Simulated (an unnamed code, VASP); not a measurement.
# GaAs in two plane-wave programs

One calculation is typed for both programs; each brings its own data sets and cutoff. How far apart do they land? The cell is taken from a series of VASP runs on this material, whose earlier steps may have relaxed, scaled or displaced it; both programs get it as it stands.

Main program and level: unnamed code; plane waves, with VASP 6.6.1 beside it; zone-centre phonons at LDA and relaxation of cell and atoms at RPBE.

### 1. The starting structure

It takes space group F-43m (No. 216, cubic). The conventional cell has a = 5.609 Å, b = 5.609 Å, c = 5.609 Å, α = 90.00°, β = 90.00°, γ = 90.00°. Nearest to As lie 4 Ga at 2.43 Å. Ga has 4 As at 2.43 Å nearest. Farther neighbours are not listed.

Structure file:

```cif
data_structure
_symmetry_space_group_name_H-M 'F-43m'
_symmetry_Int_Tables_number 216
_cell_length_a 5.6089
_cell_length_b 5.6089
_cell_length_c 5.6089
_cell_angle_alpha 90.000
_cell_angle_beta 90.000
_cell_angle_gamma 90.000
_cell_volume 176.46
loop_
_atom_site_label
_atom_site_type_symbol
_atom_site_symmetry_multiplicity
_atom_site_Wyckoff_symbol
_atom_site_fract_x
_atom_site_fract_y
_atom_site_fract_z
_atom_site_occupancy
As1 As 4 c 0.25000 0.25000 0.25000 1
Ga1 Ga 4 a 0.00000 0.00000 0.00000 1
```

### 2. VASP: zone-centre phonons, LDA

Second derivatives magnify differences that forces hide, and they need a tight electronic threshold.

Lines of VASP's logs that name or quote its potential files are left out.

Input file INCAR:

```
SYSTEM = GaAs
PREC = Accurate
ENCUT = 450
EDIFF = 1E-08
NELM = 100
ISMEAR = 0
SIGMA = 0.03
LREAL = .FALSE.
ALGO = Normal
GGA = CA
NBANDS = 15
LORBIT = 11
LWAVE = .FALSE.
LCHARG = .FALSE.
KPAR = 8
IBRION = 6
NFREE = 2
POTIM = 0.015
NSW = 1
ISIF = 2
```

Input file POSCAR:

```
GaAs
1.0
    0.0000000000      2.8044721310      2.8044721310
    2.8044721310      0.0000000000      2.8044721310
    2.8044721310      2.8044721310      0.0000000000
As Ga
1 1
Direct
    0.7500000000      0.7500000000      0.7500000000
    0.0000000000      0.0000000000      0.0000000000
```

Input file KPOINTS:

```
Automatic mesh
0
Gamma
10 10 10
0 0 0
```

The projector-augmented-wave data sets are As and Ga_d (LDA family, release 64).

Launch:

```
$ mpirun -np 8 vasp_std
```

Numbers of over 12 decimals in the logs are rounded to 6 here.

Output:

```text
[banner, memory and clock lines left out]
running    8 mpi-ranks, on    1 nodes
 distrk:  each k-point on    1 cores,    8 groups
 distr:  one band on    1 cores,    1 groups

 POSCAR found type information on POSCAR AsGa
 POSCAR found :  2 types and       2 ions
|                                                                             |
|           W    W    AA    RRRRR   N    N  II  N    N   GGGG   !!!           |
|           W    W   A  A   R    R  NN   N  II  NN   N  G    G  !!!           |
|           W    W  A    A  R    R  N N  N  II  N N  N  G       !!!           |
|           W WW W  AAAAAA  RRRRR   N  N N  II  N  N N  G  GGG   !            |
|           WW  WW  A    A  R   R   N   NN  II  N   NN  G    G                |
|           W    W  A    A  R    R  N    N  II  N    N   GGGG   !!!           |
|                                                                             |
|     For optimal performance we recommend to set                             |
|       NCORE = 2 up to number-of-cores-per-socket                            |
|     NCORE specifies how many cores store one orbital (NPAR=cpu/NCORE).      |
|     This setting can greatly improve the performance of VASP for DFT.       |
|     The default, NCORE=1 might be grossly inefficient on modern             |
|     multi-core architectures or massively parallel machines. Do your        |
|     Unfortunately you need to use the default for GW and RPA                |
|     calculations (for HF NCORE is supported but not extensively tested      |
|     yet).                                                                   |
|                                                                             |

 LDA part: xc-table for (Slater(with rela. corr.)+CA(PZ))
 , standard interpolation
 POSCAR, INCAR and KPOINTS ok, starting setup
 FFT: planning ... GRIDC
 FFT: planning ... GRID_SOFT
 FFT: planning ... GRID
 WAVECAR not read
 entering main loop
       N       E                     dE             d eps       ncg     rms          rms(c)
DAV:   1     0.774941680371E+02    0.77494E+02   -0.85250E+03  1448   0.153E+03
DAV:   2    -0.386135817266E+01   -0.81356E+02   -0.77611E+02  1606   0.296E+02
DAV:   3    -0.978406328668E+01   -0.59227E+01   -0.59000E+01  1697   0.664E+01
DAV:   4    -0.987328219910E+01   -0.89219E-01   -0.89204E-01  1698   0.908E+00
DAV:   5    -0.987469218889E+01   -0.14100E-02   -0.14100E-02  1774   0.103E+00    0.306E+00
DAV:   6    -0.968639621605E+01    0.18830E+00   -0.22984E-01  2192   0.881E+00    0.180E+00
DAV:   7    -0.964396471499E+01    0.42432E-01   -0.66912E-02  1984   0.201E+00    0.525E-01
DAV:   8    -0.964077552671E+01    0.31892E-02   -0.90719E-03  1788   0.110E+00    0.108E-01
DAV:   9    -0.964074628578E+01    0.29241E-04   -0.71251E-04  1719   0.338E-01    0.423E-02
DAV:  10    -0.964075118298E+01   -0.48972E-05   -0.40533E-05  2241   0.684E-02    0.222E-02
DAV:  11    -0.964075598882E+01   -0.48058E-05   -0.65108E-06  1564   0.397E-02    0.240E-03
DAV:  12    -0.964075588030E+01    0.10852E-06   -0.46223E-07  2103   0.961E-03    0.191E-03
DAV:  13    -0.964075588140E+01   -0.11064E-08   -0.66511E-08  1725   0.205E-03
   1 F= -.96407559E+01 E0= -.96407559E+01  d E =-.266545E-11
[...]
2 F= -.96396712E+01 E0= -.96396712E+01  d E =-.904752E-18
[...]
3 F= -.96396712E+01 E0= -.96396712E+01  d E =-.231364E-16
[...]
4 F= -.96396761E+01 E0= -.96396761E+01  d E =-.329552E-16
 Finite differences progress:
  Degree of freedom:   2/  2
  Displacement:        1/  2
  Total:               3/  4
 bond charge predicted
       N       E                     dE             d eps       ncg     rms          rms(c)
DAV:   1    -0.963650760809E+01    0.31685E-02   -0.21183E+00  5292   0.992E+00    0.723E-02
DAV:   2    -0.963963200597E+01   -0.31244E-02   -0.31596E-02  6681   0.141E+00    0.441E-02
DAV:   3    -0.963967721446E+01   -0.45208E-04   -0.84514E-04  7138   0.242E-01    0.152E-02
DAV:   4    -0.963967602948E+01    0.11850E-05   -0.19675E-05  6702   0.363E-02    0.392E-03
DAV:   5    -0.963967606246E+01   -0.32978E-07   -0.10231E-06  5885   0.885E-03    0.924E-04
DAV:   6    -0.963967606626E+01   -0.37953E-08   -0.70264E-08  6761   0.209E-03
   5 F= -.96396761E+01 E0= -.96396761E+01  d E =-.342971E-16
 Finite differences progress:
  Degree of freedom:   2/  2
  Displacement:        2/  2
  Total:               4/  4
```

OUTCAR, selected parts (step 2):

```text
ion  position               nearest neighbor table
   1  0.750  0.750  0.750-   2 2.43   2 2.43   2 2.43   2 2.43
   2  0.000  0.000  0.000-   1 2.43   1 2.43   1 2.43   1 2.43

  LATTYP: Found a face centered cubic cell.
 ALAT       =     5.6089442620

 Subroutine GETGRP returns: Found 24 space group operations
 (whereof 24 operations were pure point group operations)

The static configuration has the point symmetry T_d .

 Found     47 irreducible k-points:

   k-points           NKPTS =     47   k-points in BZ     NKDIM =     47   number of bands    NBANDS=     15

   dimension x,y,z NGX =    28 NGY =   28 NGZ =   28
   dimension x,y,z NGXF=    56 NGYF=   56 NGZF=   56

   ENCUT  =  450.0 eV  33.07 Ry    5.75 a.u.   6.86  6.86  6.86*2*pi/ulx,y,z

   NELECT =      18.0000    total number of electrons

 k-points in reciprocal lattice and weights: Automatic mesh
   0.00000000  0.00000000  0.00000000       0.001
   0.10000000  0.00000000  0.00000000       0.008
   0.20000000  0.00000000  0.00000000       0.008
   0.30000000  0.00000000  0.00000000       0.008
   0.40000000  0.00000000  0.00000000       0.008
   0.50000000  0.00000000  0.00000000       0.004
   0.10000000  0.10000000  0.00000000       0.006
   0.20000000  0.10000000  0.00000000       0.024
   0.30000000  0.10000000  0.00000000       0.024
[...]
-0.30000000  0.40000000  0.20000000       0.024
  -0.30000000  0.50000000  0.20000000       0.012

 average (electrostatic) potential at core
       1 -53.5789       2 -67.3242

 E-fermi :   4.2330

 k-point     1 :       0.0000    0.0000    0.0000
  band No.  band energies     occupation
    ...
      5     -10.8587      2.00000
      6      -8.9069      2.00000
      7       3.9833      2.00000
      8       4.0313      2.00000
      9       4.0773      2.00000
     10       4.5432      0.00000
     11       7.6791      0.00000
     12       7.7102      0.00000
     13       7.7435      0.00000
     14      11.4513      0.00000
    ...

 k-point     2 :       0.1000    0.0000    0.0000
  band No.  band energies     occupation
    ...
      5     -10.8589      2.00000
      6      -8.7853      2.00000
      7       2.4592      2.00000
      8       3.8469      2.00000
      9       3.9078      2.00000
     10       5.5100      0.00000
     11       7.9243      0.00000
     12       7.9545      0.00000
     13       7.9940      0.00000
     14      12.1269      0.00000
    ...

 k-point     3 :       0.2000    0.0000    0.0000
  band No.  band energies     occupation
    ...
      5     -10.8588      2.00000
      6      -8.4353      2.00000
      7       0.6295      2.00000
      8       3.4861      2.00000
      9       3.5471      2.00000
     10       5.5910      0.00000
     11       8.3952      0.00000
     12       8.4596      0.00000
     13       9.1663      0.00000
     14      12.9615      0.00000
    ...

  Total        0.0015355      0.0040990      0.0040990      0.0000000      0.1150445      0.0000000
  in kB        0.0557679      0.1488703      0.1488703      0.0000000      4.1782366      0.0000000
  external PRESSURE =       0.1178362 kB  Pullay stress =       0.0000000 kB

  energy-cutoff  :      450.00
  volume of cell :       44.11
      direct lattice vectors                 reciprocal lattice vectors
     0.000000000  2.804472131  2.804472131    -0.178286671  0.178286671  0.178286671
     2.804472131  0.000000000  2.804472131     0.178286671 -0.178286671  0.178286671
     2.804472131  2.804472131  0.000000000     0.178286671  0.178286671 -0.178286671

 POSITION                                       TOTAL-FORCE (eV/Angst)
 -----------------------------------------------------------------------------------
      4.20671      4.20671      4.20671        -0.144361      0.000000      0.000000
     -0.01500      0.00000      0.00000         0.144361      0.000000      0.000000
 -----------------------------------------------------------------------------------
    total drift:                               -0.000729     -0.000001     -0.000001

  FREE ENERGIE OF THE ION-ELECTRON SYSTEM (eV)
  ---------------------------------------------------
  free  energy   TOTEN  =        -9.6396760663 eV

  energy  without entropy=       -9.6396760663  energy(sigma->0) =       -9.63967607

 Eigenvectors and eigenvalues of the dynamical matrix
 ----------------------------------------------------

   1 f  =    8.074370 THz    50.732761 2PiTHz  269.331984 cm-1    33.392895 meV
             X         Y         Z           dx          dy          dz
      4.206708  4.206708  4.206708     0.000000    0.694698    0.000000
      0.000000  0.000000  0.000000     0.000000   -0.719301    0.000000

   2 f  =    8.074370 THz    50.732761 2PiTHz  269.331984 cm-1    33.392895 meV
             X         Y         Z           dx          dy          dz
      4.206708  4.206708  4.206708    -0.694698    0.000000    0.000000
      0.000000  0.000000  0.000000     0.719301    0.000000    0.000000

   3 f  =    8.074370 THz    50.732761 2PiTHz  269.331984 cm-1    33.392895 meV
             X         Y         Z           dx          dy          dz
      4.206708  4.206708  4.206708     0.000000    0.000000   -0.694698
      0.000000  0.000000  0.000000     0.000000    0.000000    0.719301

   4 f/i=    0.004663 THz     0.029298 2PiTHz    0.155538 cm-1     0.019284 meV
             X         Y         Z           dx          dy          dz
      4.206708  4.206708  4.206708     0.719301    0.000000    0.000000
      0.000000  0.000000  0.000000     0.694698    0.000000    0.000000

   5 f/i=    0.004663 THz     0.029298 2PiTHz    0.155538 cm-1     0.019284 meV
             X         Y         Z           dx          dy          dz
      4.206708  4.206708  4.206708     0.000000   -0.719301    0.000000
      0.000000  0.000000  0.000000     0.000000   -0.694698    0.000000

   6 f/i=    0.004663 THz     0.029298 2PiTHz    0.155538 cm-1     0.019284 meV
             X         Y         Z           dx          dy          dz
      4.206708  4.206708  4.206708     0.000000    0.000000    0.719301
      0.000000  0.000000  0.000000     0.000000    0.000000    0.694698

 ELASTIC MODULI CONTR FROM IONIC RELAXATION (kBar)
 Direction    XX          YY          ZZ          XY          YZ          ZX
 --------------------------------------------------------------------------------
 XX          -0.0000      0.0000      0.0000      0.0000     -0.0000      0.0000
 YY           0.0000     -0.0000     -0.0000      0.0000      0.0000     -0.0000
 ZZ           0.0000     -0.0000     -0.0000     -0.0000      0.0000      0.0000
 XY           0.0000      0.0000     -0.0000   -221.3469      0.0000      0.0000
 YZ          -0.0000      0.0000      0.0000      0.0000   -221.3469      0.0000
 ZX           0.0000     -0.0000      0.0000      0.0000      0.0000   -221.3469
 --------------------------------------------------------------------------------

 total charge
# of ion       s       p       d       tot
------------------------------------------
    1        1.216   1.612   0.033   2.860
    2        0.895   0.829   9.997  11.722
--------------------------------------------------
tot          2.111   2.441  10.030  14.582

[... 3 further parts left out ...]
```

CONTCAR:

```
GaAs
   1.00000000000000
     0.0000000000000000    2.8044721309999998    2.8044721309999998
     2.8044721309999998    0.0000000000000000    2.8044721309999998
     2.8044721309999998    2.8044721309999998    0.0000000000000000
  As              Ga
     1     1
Direct
     0.7500000000000000    0.7500000000000000    0.7500000000000000
     0.0026743000642070   -0.0026743000642070   -0.0026743000642070
```

The last energy, forces, stress and levels in OUTCAR belong to the last displaced cell, not to the cell of POSCAR.

### 3. The unnamed code: zone-centre phonons, LDA

The unnamed code runs on its default PAW (the set named soft_2) files.

The same cell, functional (in two slightly different forms), mesh and smearing now go to the unnamed code, which takes its cutoff from its data sets.

Input file input.yaml:

```yaml
crystal:
  lattice:
    - [0.0, 2.804472131, 2.804472131]
    - [2.804472131, 0.0, 2.804472131]
    - [2.804472131, 2.804472131, 0.0]
  atoms:
    - { symbol: As, position: [0.75, 0.75, 0.75] }
    - { symbol: Ga, position: [0.0, 0.0, 0.0] }
hamiltonian:
  xc: lda
  pseudopotentials: { kind: paw }
kpoints:
  mp_grid: { grid: [10, 10, 10] }
scf:
  occupations: { method: gaussian, width: 0.03 }
phonons:
  method: dfpt
  qpoints: [[0, 0, 0]]
```

Launch:

```
$ dft run input.yaml --threads 4 --pin off --max-ram 9216MiB --backend cpu --events-out ev --progress --plain --runs-dir out
```

Output:

```text
zone centre: on kpoints.mp_grid the ground state, and the responses unless they are solved on pairs of k-points, stand on 102 of the mesh's 1000 k-points, reduced under 8 symmetry operations, with k and −k counted as one. Each operation leaves every solved displacement unchanged or reverses it
Engine: dft, aarch64-unknown-linux-gnu
Pseudopotentials: kind: paw
Pseudopotential: As, paw, valence charge 15, recommended cutoff 420 eV (normal), As.paw
Pseudopotential: Ga, paw, valence charge 13, recommended cutoff 420 eV (normal), Ga.paw
Functional definition: SPW92
  exchange = slater_x
  correlation = pw_c
Crystal: 2 atoms, lattice volume = 44.115 Å³
Basis set: ecut = 420 eV, 869 PW (Γ), exchange–correlation on 54×54×54 points (8 copies of the dense FFT grid, shifted against one another)
Bands: 18, of which v1, the nominal top of the filled ones, is band 14 counted from 1 (13 counted from 0)
Symmetry: 24 space group operations
k-points: 102 of 1000 (irreducible under 8 space group operations, time reversal used)
Non-local potential: As, projectors of the file, l = 0: 2, l = 1: 2, l = 2: 3, l = 3: 1
Non-local potential: Ga, projectors of the file, l = 0: 2, l = 1: 2, l = 2: 3, l = 3: 1
PAW form: soft (Blöchl's): semilocal exchange-correlation on the pseudo side does not see the compensation charge
PAW frozen core: As, regenerated for the run's functional, and the local potential with it (the file was generated under x = pbe(κ = 0.804, μ = 0.219515), c = pbe(β = 0.066725))
PAW frozen core: Ga, regenerated for the run's functional, and the local potential with it (the file was generated under x = pbe(κ = 0.804, μ = 0.219515), c = pbe(β = 0.066725))
PAW one-centre angular grid: As, 590 points (default); XC on 64 Gauss nodes
PAW one-centre angular grid: Ga, 590 points (default); XC on 64 Gauss nodes
Initial density: superposition of atomic densities (neutral atoms: chi_scale 0, normalization atom), corrected by the library's trained network
Initial wavefunctions: pseudopotential atomic-orbital guess
Functional: x = slater, c = lda
SCF iter   1: F=—  HF=-8481.299497 eV  |F-HF|=—  |Δ(HF+E_count)|=         —  Δρ=5.18e-3  dr2=7.64e-3  ethr=1.77e-3  ⟨swp⟩=6.0  Hψ=8700  notcnv=0
preconditioner: auto → none  [insulator: Δε(μ)=0.437 eV  Ē_g=15.582 eV  σ=0.030 eV  W_gap=1.00  n_scr=14 (ndim 8)  ℏωp=23.7 eV  f_vac=0.080  D(μ)=0.00/eV (n_scr^D=0)  ε∞_Penn≈3.3]
SCF iter   2: F=—  HF=-8481.296581 eV  |F-HF|=—  |Δ(HF+E_count)|=   2.92e-3  Δρ=2.55e-3  dr2=1.07e-3  ethr=2.73e-5  ⟨swp⟩=2.5  Hψ=3956  notcnv=0
SCF iter   3: F=—  HF=-8481.296514 eV  |F-HF|=—  |Δ(HF+E_count)|=   6.73e-5  Δρ=7.03e-4  dr2=1.87e-4  ethr=3.81e-6  ⟨swp⟩=2.0  Hψ=2703  notcnv=0
SCF iter   4: F=—  HF=-8481.296436 eV  |F-HF|=—  |Δ(HF+E_count)|=   7.73e-5  Δρ=2.64e-4  dr2=1.32e-5  ethr=6.68e-7  ⟨swp⟩=2.0  Hψ=2750  notcnv=0
SCF iter   5: F=—  HF=-8481.296436 eV  |F-HF|=—  |Δ(HF+E_count)|=   2.18e-7  Δρ=1.51e-5  dr2=9.42e-8  ethr=4.73e-8  ⟨swp⟩=2.0  Hψ=2388  notcnv=0
SCF iter   6: F=—  HF=-8481.296434 eV  |F-HF|=—  |Δ(HF+E_count)|=   2.00e-6  Δρ=4.38e-6  dr2=4.36e-9  ethr=3.36e-10  ⟨swp⟩=2.0  Hψ=2789  notcnv=0
SCF iter   7: F=—  HF=-8481.296434 eV  |F-HF|=—  |Δ(HF+E_count)|=   1.26e-9  Δρ=5.72e-7  dr2=8.11e-11  ethr=1.56e-11  ⟨swp⟩=2.8  Hψ=3723  notcnv=0
SCF iter   8: F=—  HF=-8481.296434 eV  |F-HF|=—  |Δ(HF+E_count)|=  1.27e-11  Δρ=1.02e-7  dr2=3.47e-12  ethr=1.00e-12  ⟨swp⟩=5.6  Hψ=8387  notcnv=0
SCF iter   9: F=-8481.296434 eV  HF=-8481.296434 eV  |F-HF|=3.64e-12  |Δ(HF+E_count)|=  7.28e-12  Δρ=4.96e-8  dr2=5.00e-13  ethr=1.00e-12  ⟨swp⟩=5.0  Hψ=7822  notcnv=0
SCF 1 converged in 9 iterations: F = -8481.296434 eV  dr2 = 5.00e-13
  greatest PAW one-centre occupation: 0.999 electrons in one spin orbital (limit 2), on the As atom at site 0 (counted from 0), in its partial waves of l = 2
DFPT response loops at Γ: preconditioner auto → none (the input reference at scf.mixing.eps_inf says where Resta's filter doesn't serve); β = 0.50; Broyden in place of MSR1
SCF converged after 9 iterations
Free energy (F): -8481.296434 eV
Harris-Foulkes:  -8481.296434 eV  (|F-HF|=3.64e-12)
Internal energy: -8481.296434 eV  (E = F + TS)
E sigma→0 (E₀):  -8481.296434 eV
Fermi energy:    8.429781 eV
--- Per-component energies (eV) ---
  E_band       = -316.012042
  E_kinetic    = 220.854801
  E_local      = -3892.126072  (includes V_loc(G=0)·N_el)
  E_nonlocal   = -238.583602
  E_hartree    = 1959.950301
  E_xc         = -148.277488
  E_vxc        = -138.849630  (∫ρ·V_xc dr)
  E_paw        = -3666.656096  (= ΣΔE_a)
  E_vpaw       = -187.208086  (= ΣTr[D̂ρ^β])
  E_aug_tail   = -0.000103  (compensation charges beyond the density's cutoff)
  E_ewald      = -2720.261884
  E_core_change = 3.803710  (= ΣΔE_core)
  E_smearing   = -0.000000  (= −TS)
  E_closure    = 0.000000  (closes the sum)
  Σ components = -8481.296434   (vs F -8481.296434, Δ=0.00e0)
--- Band table (eV; the first three rows and the last of 102) ---
  k-point 0: bands = [... 10 lower, -4.7589, 8.1970, 8.1970, 8.1970, 8.6604, 11.8912, 11.8912, 11.8912]
  k-point 1: bands = [... 10 lower, -4.6375, 6.6347, 8.0310, 8.0310, 9.6435, 12.1344, 12.1344, 12.1420]
  k-point 2: bands = [... 10 lower, -4.2887, 4.8102, 7.6755, 7.6755, 9.7205, 12.6052, 12.6052, 13.3304]
  k-point 101: bands = [... 10 lower, -2.1052, 1.3876, 4.6036, 4.7751, 12.0336, 12.2184, 14.4842, 14.8636]
--- Phonons (Γ-DFPT): 2 representative perturbations + reference, on 102 of 1000 k-points (Σ response iterations 6) ---
  k mesh reduced under 8 symmetry operations, with k and −k counted as one. Each operation leaves every solved displacement unchanged or reverses it
  ASR residual: 2.439e-5 → 0.000e0 eV/Å²; symmetrization residual: 1.230e-6 eV/Å²
  ASR residual per site (eV/Å²): 2.44e-5 1.03e-5
  Γ frequencies (cm⁻¹): 0.00 0.00 0.00 267.77 267.77 267.77
  non-analytic LO–TO correction: not included (Born effective charges unavailable; polar crystals: no LO–TO splitting at Γ)
--- Phonons (arbitrary-q DFPT): 1 explicit q-point ---
  q = [0, 0, 0] (of the zone-centre solve; hermiticity 2.58e-7, symmetrization 3.19e-13): -0.00 -0.00 0.00 267.77 267.77 267.77
  sum rule: each row above includes the acoustic sum rule's correction from the zone centre's row sums; it moved no ω² by more than (0.30 cm⁻¹)²
```

It took 9.2 s on 4 threads of Arm Neoverse V1, shared host; peak memory 0.56 GiB; 34 s of CPU time.

Reading the cycles: dr2 is the Hartree energy of the density residual (eV), the measure of convergence; HF is the Harris–Foulkes estimate of the energy, which meets the free energy F at convergence.

(Continued in part 2 of 2.)

[Lines on the potential files, build, host, timing and source positions are cut from VASP's logs without a mark.]

[Logs are printed without paths, hosts, clocks, repeated set-up lines and the standing remarks that a program may print on its own settings, such as how far it seeks lower states.]

[Hosts, paths, dates, database ids (printed as entryN), source tags and the programs' standing remarks are cut or masked in the printed files.]
